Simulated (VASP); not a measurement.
# TaO2 (P4_2/mnm) in VASP: further runs

The runs below take TaO2 through single point, with r2SCAN.

Everything below comes from runs of VASP 6.6.1. Logs are shortened: lines on timing, memory, paths and dates and some standing lists are left out, and cuts for length are marked.

### 1 The cell of the first run

Symmetry: P4_2/mnm, No. 136, tetragonal system. Conventional cell: a = 4.875 Å, b = 4.875 Å, c = 2.778 Å, α = 90.00°, β = 90.00°, γ = 90.00°. Within 2.6 Å of Ta (site symmetry mmm) lie 6 O at 1.95 to 2.04 Å. O (site symmetry m2m) has 3 Ta at 1.95 to 2.04 Å within 2.6 Å.

### 2 Single point, r2SCAN (11.01 Å³/atom)

POSCAR reads:

```
TaO2
1.0
    4.8754634295      0.0000000000      0.0000000000
    0.0000000000      4.8754634295      0.0000000000
    0.0000000000      0.0000000000      2.7779849367
Ta O
2 4
Direct
    0.0000000000      0.0000000000      0.5000000000
    0.5000000000      0.5000000000      0.0000000000
    0.7166109261      0.2833890739      0.5000000000
    0.2833890739      0.7166109261      0.5000000000
    0.2166109261      0.2166109261      0.0000000000
    0.7833890739      0.7833890739      0.0000000000
```

INCAR.step1 reads:

```
PREC = Accurate
ENCUT = 520
ISMEAR = 0
SIGMA = 0.1
LREAL = False
LASPH = True
NELM = 60
NBANDS = 32
GGA = PE
ALGO = Normal
EDIFF = 1E-4
LWAVE = True
LCHARG = False
```

INCAR.step2 reads:

```
PREC = Accurate
ENCUT = 520
EDIFF = 1E-7
ISMEAR = 0
SIGMA = 0.1
LREAL = False
LASPH = True
NELM = 60
ALGO = Normal
ISIF = 2
LWAVE = False
LCHARG = False
METAGGA = R2SCAN
LMIXTAU = True
NBANDS = 32
ISTART = 1
```

KPOINTS reads:

```
Automatic mesh
0
Gamma
  8 8 12
```

Potentials or basis: VASP PAW PBE potentials, release 64 (Ta_pv, O).

Command:

```sh
$ cat potpaw_PBE.64/Ta_pv/POTCAR potpaw_PBE.64/O/POTCAR > POTCAR
$ cp INCAR.step1 INCAR
$ mpirun -np 1 vasp_std > vasp.out
$ cp INCAR.step2 INCAR
$ mpirun -np 1 vasp_std > vasp.out
```

OUTCAR:

```text
PREC = Accurate
   ENCUT = 520
   EDIFF = 1E-7
   ISMEAR = 0
   LREAL = False
   LASPH = True
   NELM = 60
   ISIF = 2
   METAGGA = R2SCAN
   ISTART = 1

 ion  position               nearest neighbor table
   1  0.000  0.000  0.500-   3 1.95   4 1.95   5 2.04   6 2.04   5 2.04   6 2.04
   2  0.500  0.500  0.000-   5 1.95   6 1.95   3 2.04   4 2.04   3 2.04   4 2.04
   3  0.717  0.283  0.500-   1 1.95   2 2.04   2 2.04
   4  0.283  0.717  0.500-   1 1.95   2 2.04   2 2.04
   5  0.217  0.217  0.000-   2 1.95   1 2.04   1 2.04
   6  0.783  0.783  0.000-   2 1.95   1 2.04   1 2.04

  LATTYP: Found a simple tetragonal cell.
 ALAT       =     4.8754634295
 C/A-ratio  =     0.5697888984

  Lattice vectors:

 A1 = (   4.8754634295,   0.0000000000,   0.0000000000)
 A2 = (   0.0000000000,   4.8754634295,   0.0000000000)
 A3 = (   0.0000000000,   0.0000000000,   2.7779849367)

Analysis of symmetry for initial positions (statically):
=====================================================================
 Subroutine PRICEL returns:
 Original cell was already a primitive cell.

 Routine SETGRP: Setting up the symmetry group for a
 simple tetragonal supercell.

 Subroutine GETGRP returns: Found 16 space group operations
 (whereof  8 operations were pure point group operations)
 out of a pool of 16 trial point group operations.

The static configuration has the point symmetry D_2h.
 The point group associated with its full space group is D_4h.

Analysis of symmetry for dynamics (positions and initial velocities):
=====================================================================
 Subroutine PRICEL returns:
 Original cell was already a primitive cell.

 Routine SETGRP: Setting up the symmetry group for a
 simple tetragonal supercell.

 Subroutine GETGRP returns: Found 16 space group operations
 (whereof  8 operations were pure point group operations)
 out of a pool of 16 trial point group operations.

The dynamic configuration has the point symmetry D_2h.
 The point group associated with its full space group is D_4h.

 Subroutine INISYM returns: Found 16 space group operations
 (whereof  8 operations are pure point group operations),
 and found     1 'primitive' translations

----------------------------------------------------------------------------------------

                                     Primitive cell

  volume of cell :      66.0331

  direct lattice vectors                    reciprocal lattice vectors
     4.875463429  0.000000000  0.000000000     0.205108707  0.000000000  0.000000000
     0.000000000  4.875463429  0.000000000     0.000000000  0.205108707  0.000000000
     0.000000000  0.000000000  2.777984937     0.000000000  0.000000000  0.359973154

  length of vectors
     4.875463429  4.875463429  2.777984937     0.205108707  0.205108707  0.359973154

  position of ions in fractional coordinates (direct lattice)
     0.000000000  0.000000000  0.500000000
     0.500000000  0.500000000  0.000000000
     0.716610926  0.283389074  0.500000000
     0.283389074  0.716610926  0.500000000
     0.216610926  0.216610926  0.000000000
     0.783389074  0.783389074  0.000000000

  ion indices of the primitive-cell ions
   primitive index   ion index
                 1           1
                 2           2
                 3           3
                 4           4
                 5           5
                 6           6

----------------------------------------------------------------------------------------

 KPOINTS: Automatic mesh

Automatic generation of k-mesh.
 Grid dimensions read from file:
 generate k-points for:    8    8   12

 Generating k-lattice:

  Cartesian coordinates                     Fractional coordinates (reciprocal lattice)
     0.025638588  0.000000000  0.000000000     0.125000000  0.000000000  0.000000000
     0.000000000  0.025638588  0.000000000     0.000000000  0.125000000  0.000000000
     0.000000000  0.000000000  0.029997763     0.000000000  0.000000000  0.083333333

  Length of vectors
     0.025638588  0.025638588  0.029997763

  Shift w.r.t. Gamma in fractional coordinates (k-lattice)
     0.000000000  0.000000000  0.000000000

 Subroutine IBZKPT returns following result:
 ===========================================

 Found    105 irreducible k-points:

 Following reciprocal coordinates:
            Coordinates               Weight
  0.000000  0.000000  0.000000      1.000000
  0.125000  0.000000  0.000000      4.000000
  0.250000  0.000000  0.000000      4.000000
  0.375000  0.000000  0.000000      4.000000
  0.500000  0.000000  0.000000      2.000000
  0.125000  0.125000  0.000000      4.000000
[... 16 lines left out ...]
  0.375000  0.125000  0.083333     16.000000
  0.500000  0.125000  0.083333      8.000000
 [... further k-points ...]
   k-points           NKPTS =    105   k-points in BZ     NKDIM =    105   number of bands    NBANDS=     32
   number of dos      NEDOS =    301   number of ions     NIONS =      6
   total plane-waves  NPLWV =  31104
   dimension x,y,z NGX =    36 NGY =   36 NGZ =   24
   dimension x,y,z NGXF=    72 NGYF=   72 NGZF=   48
   ions per type =               2   4
   NGX,Y,Z   is equivalent  to a cutoff of  12.28, 12.28, 14.36 a.u.
   NGXF,Y,Z  is equivalent  to a cutoff of  24.55, 24.55, 28.73 a.u.
 SYSTEM =  unknown system
   PREC   = accura    normal or accurate (medium, high low for compatibility)
   ISTART =      1    job   : 0-new  1-cont  2-samecut
   ICHARG =      0    charge: 1-file 2-atom 10-const
   ISPIN  =      1    spin polarized calculation?
   LNONCOLLINEAR =      F non collinear calculations
   LSORBIT =      F    spin-orbit coupling
   LASPH  =      T    aspherical Exc in radial PAW
   ENCUT  =  520.0 eV  38.22 Ry    6.18 a.u.   9.07  9.07  5.17*2*pi/ulx,y,z
   NELM   =     60;   NELMIN=  2; NELMDL=  0     # of ELM steps
   EDIFF  = 0.1E-06   stopping-criterion for ELM
   LREAL  =      F    real-space projection
   EDIFFG = 0.1E-05   stopping-criterion for IOM
   NSW    =      0    number of steps for IOM
   IBRION =     -1    ionic relax: 0-MD 1-quasi-New 2-CG
   NFREE  =      0    steps in history (QN), initial steepest desc. (CG)
   ISIF   =      2    stress and relaxation
   ISYM   =      2    0-nonsym 1-usesym 2-fastsym
   POTIM  = 0.5000    time-step for ionic-motion
   TEBEG  =    0.0;   TEEND  =   0.0 temperature during run
   PSTRESS=    0.0 pullay stress
   NELECT =      46.0000    total number of electrons
   NUPDOWN=      -1.0000    fix difference up-down
   EMIN   =  10.00;   EMAX   =-10.00  energy-range for DOS
   EFERMI =   0.00;   METHOD = LEGACY
   ISMEAR =     0;   SIGMA  =   0.10  broadening in eV -4-tet -1-fermi 0-gaus
   EFERMI_NEDOS =   21; number of points for ismear=-14 and -15
   IALGO  =     38    algorithm
   IMIX   =      4    mixing-type and parameters
     AMIX     =   0.40;   BMIX     =  1.00
     AMIX_MAG =   1.60;   BMIX_MAG =  1.00
  volume/ion in A,a.u.               =      11.01        74.27
  Fermi-wavevector in a.u.,A,eV,Ry     =   1.451243  2.742452 28.655325  2.106107
  Thomas-Fermi vector in A             =   2.568763
   LORBIT       =      0    0 simple, 1 ext, 2 COOP (PROOUT), +10 PAW based schemes
   METAGGA = R2SCAN    functional components
   LHFCALC =     F    Hartree Fock is set to
   AEXX    =    0.0000 exact exchange contribution
   IVDW    =     0    specifies the selected vdW correction
   LEPSILON=     F    determine dielectric tensor
   LRPA    =     F    only Hartree local field effects (RPA)
 non-spin polarized calculation
 Gauss-broadening in eV      SIGMA  =   0.10
  energy-cutoff  :      520.00
  volume of cell :       66.03
 maximum number of plane-waves:      1808
   NGX = 19   NGY = 19   NGZ = 11

 number of electron      46.0000025 magnetization

 Free energy of the ion-electron system (eV)
  ---------------------------------------------------
  ext. energy  EPLUGINS =         0.00000000
  ---------------------------------------------------
  free energy    TOTEN  =      -137.61287120 eV

  energy without entropy =     -137.60573053  energy(sigma->0) =     -137.60930087

 E-fermi :   6.3614     XC(G=0): -12.5704

 val. band max:        6.3568150615   @ k =   0.3750   0.2500   0.4167
 cond. band min:       6.3728811909   @ k =   0.2500   0.2500   0.5000
 fundamental gap:      0.0160661294
 Fermi energy:         6.3614297857

 k-point     1 :       0.0000    0.0000    0.0000
  band No.  band energies     occupation
      1     -31.6182      2.00000
      2     -31.6182      2.00000
      3     -31.2273      2.00000
      4     -31.2273      2.00000
      5     -30.7152      2.00000
      6     -30.6760      2.00000
[... 24 lines left out ...]
     31      13.2640      0.00000
     32      13.2640      0.00000

 k-point     2 :       0.1250    0.0000    0.0000
  band No.  band energies     occupation
      1     -31.6120      2.00000
      2     -31.6116      2.00000
      3     -31.2351      2.00000
      4     -31.2347      2.00000
      5     -30.7137      2.00000
      6     -30.6775      2.00000
[... 24 lines left out ...]
     31      13.1376      0.00000
     32      13.1551      0.00000

 k-point     3 :       0.2500    0.0000    0.0000
  band No.  band energies     occupation
      1     -31.5956      2.00000
      2     -31.5945      2.00000
      3     -31.2551      2.00000
      4     -31.2539      2.00000
      5     -30.7094      2.00000
      6     -30.6817      2.00000
[... 24 lines left out ...]
     31      12.8159      0.00000
     32      12.8667      0.00000

 k-point     4 :       0.3750    0.0000    0.0000
  band No.  band energies     occupation
      1     -31.5767      2.00000
      2     -31.5756      2.00000
      3     -31.2769      2.00000
      4     -31.2757      2.00000
      5     -30.7031      2.00000
      6     -30.6881      2.00000
[... 24 lines left out ...]
     31      12.4655      0.00000
     32      12.5204      0.00000

 k-point     5 :       0.5000    0.0000    0.0000
  band No.  band energies     occupation
      1     -31.5675      2.00000
      2     -31.5675      2.00000
      3     -31.2861      2.00000
      4     -31.2861      2.00000
      5     -30.6956      2.00000
      6     -30.6956      2.00000
[... 584 lines left out ...]
     31      12.7603      0.00000
     32      13.1902      0.00000

 k-point    22 :       0.2500    0.1250    0.0833
  band No.  band energies     occupation
      1     -31.6031      2.00000
      2     -31.5666      2.00000
      3     -31.2599      2.00000
      4     -31.2187      2.00000
      5     -30.7991      2.00000
      6     -30.7752      2.00000
[... 24 lines left out ...]
     31      12.4139      0.00000
     32      13.0401      0.00000

 k-point    23 :       0.3750    0.1250    0.0833
  band No.  band energies     occupation
      1     -31.5882      2.00000
      2     -31.5604      2.00000
      3     -31.2678      2.00000
      4     -31.2368      2.00000
      5     -30.7933      2.00000
      6     -30.7803      2.00000
[... 24 lines left out ...]
     31      12.2754      0.00000
     32      12.6835      0.00000

 k-point    24 :       0.5000    0.1250    0.0833
  band No.  band energies     occupation
      1     -31.5702      2.00000
      2     -31.5702      2.00000
      3     -31.2574      2.00000
      4     -31.2574      2.00000
      5     -30.7867      2.00000
      6     -30.7867      2.00000
[... 24 lines left out ...]
     31      12.3059      0.00000
     32      12.3059      0.00000

 [... further k-points ...]

------------------------ aborting loop because EDIFF is reached ----------------------------------------

  FORCE on cell =-STRESS in cart. coord.  units (eV):
  Direction    XX          YY          ZZ          XY          YZ          ZX
  --------------------------------------------------------------------------------------
  -------------------------------------------------------------------------------------
  Total        8.8133298      8.8133298      8.9110001      0.0000000      0.0000000      0.0000000
  in kB      213.8399835    213.8399835    216.2097817      0.0000000      0.0000000      0.0000000
  external PRESSURE =     214.6299163 kB  Pullay stress =       0.0000000 kB

 VOLUME and BASIS-vectors are now :
 -----------------------------------------------------------------------------
  energy-cutoff  :      520.00
  volume of cell :       66.03
      direct lattice vectors                 reciprocal lattice vectors
     4.875463429  0.000000000  0.000000000     0.205108707  0.000000000  0.000000000
     0.000000000  4.875463429  0.000000000     0.000000000  0.205108707  0.000000000
     0.000000000  0.000000000  2.777984937     0.000000000  0.000000000  0.359973154

 POSITION                                       TOTAL-FORCE (eV/Angst)
 -----------------------------------------------------------------------------------
      0.00000      0.00000      1.38899        -0.000000     -0.000000     -0.000000
      2.43773      2.43773      0.00000        -0.000000     -0.000000     -0.000000
      3.49381      1.38165      1.38899        -0.001880      0.001880     -0.000000
      1.38165      3.49381      1.38899         0.001880     -0.001880     -0.000000
      1.05608      1.05608      0.00000        -0.001880     -0.001880      0.000000
      3.81938      3.81938      0.00000         0.001880      0.001880     -0.000000
 -----------------------------------------------------------------------------------
    total drift:                                0.000000      0.000000      0.000000

  FREE ENERGIE OF THE ION-ELECTRON SYSTEM (eV)
  ---------------------------------------------------
  free  energy   TOTEN  =      -137.6128712021 eV

  energy  without entropy=     -137.6057305341  energy(sigma->0) =     -137.60930087
```

Wall time 12 min (1 thread of Intel Xeon 8259CL, shared host); peak memory 0.31 GiB.

Results:

```yaml
Free_energy: -137.6129 eV
Pressure: 21.5 GPa
Band_gap_on_the_k_mesh: zero (bands 23 and 24 overlap by 3.34 eV)
```

Forces on the atoms (eV/Å):
```
Ta   0.000  0.000  0.000
Ta   0.000  0.000  0.000
O   -0.002  0.002  0.000
O    0.002 -0.002  0.000
O   -0.002 -0.002  0.000
O    0.002  0.002  0.000
```

Stress tensor (GPa, compression positive):
```
21.38  0.00  0.00
 0.00 21.38  0.00
 0.00  0.00 21.62
```

Levels at points of the mesh, in eV from the Fermi level:
| k point | band 20 | band 21 | band 22 | band 23 | band 24 | band 25 | band 26 | band 27 | band 28 | band 29 |
| --- | --- | --- | --- | --- | --- | --- | --- | --- | --- | --- |
| (0.00, 0.00, 0.00) | -4.62 | -4.26 | -3.74 | -2.25 | -1.79 | 0.55 | 2.11 | 2.11 | 3.62 | 4.69 |
| (0.50, 0.00, 0.00) | -5.04 | -4.56 | -4.56 | -1.15 | -1.15 | 2.61 | 2.61 | 3.04 | 3.04 | 5.56 |
| (0.50, 0.50, 0.00) | -5.37 | -4.60 | -4.60 | -2.06 | -2.06 | 2.18 | 2.18 | 3.08 | 3.08 | 5.46 |
| (0.00, 0.00, 0.50) | -6.26 | -5.08 | -5.08 | 1.27 | 1.27 | 1.93 | 1.93 | 4.81 | 4.81 | 6.16 |
| (0.50, 0.00, 0.50) | -5.62 | -4.97 | -4.97 | -0.54 | -0.54 | 2.53 | 2.53 | 4.88 | 4.88 | 5.51 |
| (0.50, 0.50, 0.50) | -5.39 | -4.50 | -4.50 | 0.75 | 0.75 | 1.37 | 1.37 | 4.80 | 4.80 | 6.91 |

Caveat: the cell stands under pressure; the PAW data sets were made with another functional, which shifts forces and pressure a little; spin-orbit coupling is left out, which moves the levels of the heavy elements.

### 3 Single point, r2SCAN (11.36 Å³/atom)

This run uses another cell than the first one, of 11.36 Å³/atom.

POSCAR reads:

```
TaO2
1.0
    4.9222343408      0.0000000000      0.0000000000
    0.0000000000      4.9222343408      0.0000000000
    0.0000000000      0.0000000000      2.8124253347
Ta O
2 4
Direct
    0.0000000000      0.0000000000      0.5000000000
    0.5000000000      0.5000000000      0.0000000000
    0.7161080199      0.2838919801      0.5000000000
    0.2838919801      0.7161080199      0.5000000000
    0.2161080199      0.2161080199      0.0000000000
    0.7838919801      0.7838919801      0.0000000000
```

INCAR.step1 reads:

```
SYSTEM = TaO2
  ALGO = Normal
  EDIFF = 1E-4
  ENCUT = 520
  GGA = PE
  ISMEAR = 0
  LASPH = .TRUE.
  LCHARG = .FALSE.
  LREAL = .FALSE.
  LWAVE = .TRUE.
  NBANDS = 32
  NELM = 60
  PREC = Accurate
  SIGMA = 0.1
```

INCAR.step2 reads:

```
SYSTEM = TaO2
  ALGO = Normal
  EDIFF = 1E-7
  ENCUT = 520
  ISIF = 2
  ISMEAR = 0
  ISTART = 1
  LASPH = .TRUE.
  LCHARG = .FALSE.
  LMIXTAU = .TRUE.
  LREAL = .FALSE.
  LWAVE = .FALSE.
  METAGGA = R2SCAN
  NBANDS = 32
  NELM = 60
  PREC = Accurate
  SIGMA = 0.1
```

KPOINTS reads:

```
k-points
0
G
  8 8 12
  0 0 0
```

Potentials or basis: VASP PAW PBE potentials, release 64 (Ta_pv, O).

Command:

```sh
$ cat potpaw_PBE.64/Ta_pv/POTCAR potpaw_PBE.64/O/POTCAR > POTCAR
$ cp INCAR.step1 INCAR
$ mpirun -np 1 vasp_std > vasp.out
$ cp INCAR.step2 INCAR
$ mpirun -np 1 vasp_std > vasp.out
```

It took 16 min on 1 thread of Intel Xeon 8259CL, shared host; peak memory 0.33 GiB.

It converged, with:

| Property | Result |
| --- | --- |
| Free energy | -137.8250 eV |
| Pressure | 10.6 GPa |
| Band gap on the k mesh | zero (bands 23 and 24 overlap by 3.20 eV) |

Stress tensor (GPa, compression positive):
```
10.48  0.00  0.00
 0.00 10.48  0.00
 0.00  0.00 10.71
```

Levels at points of the mesh, in eV from the Fermi level:
```
           k point  band 21  band 22  band 23  band 24  band 25  band 26  band 27  band 28
(0.00, 0.00, 0.00)    -4.18    -3.65    -2.15    -1.71     0.53     1.98     1.98     3.45
(0.50, 0.00, 0.00)    -4.44    -4.44    -1.10    -1.10     2.50     2.50     2.86     2.86
(0.50, 0.50, 0.00)    -4.53    -4.53    -1.97    -1.97     2.05     2.05     2.93     2.93
(0.00, 0.00, 0.50)    -4.97    -4.97     1.21     1.21     1.83     1.83     4.54     4.54
(0.50, 0.00, 0.50)    -4.84    -4.84    -0.50    -0.50     2.41     2.41     4.59     4.59
(0.50, 0.50, 0.50)    -4.40    -4.40     0.72     0.72     1.31     1.31     4.53     4.53
```

Caveat: the cell stands under pressure; the PAW data sets were made with another functional, which shifts forces and pressure a little; spin-orbit coupling is left out, which moves the levels of the heavy elements.
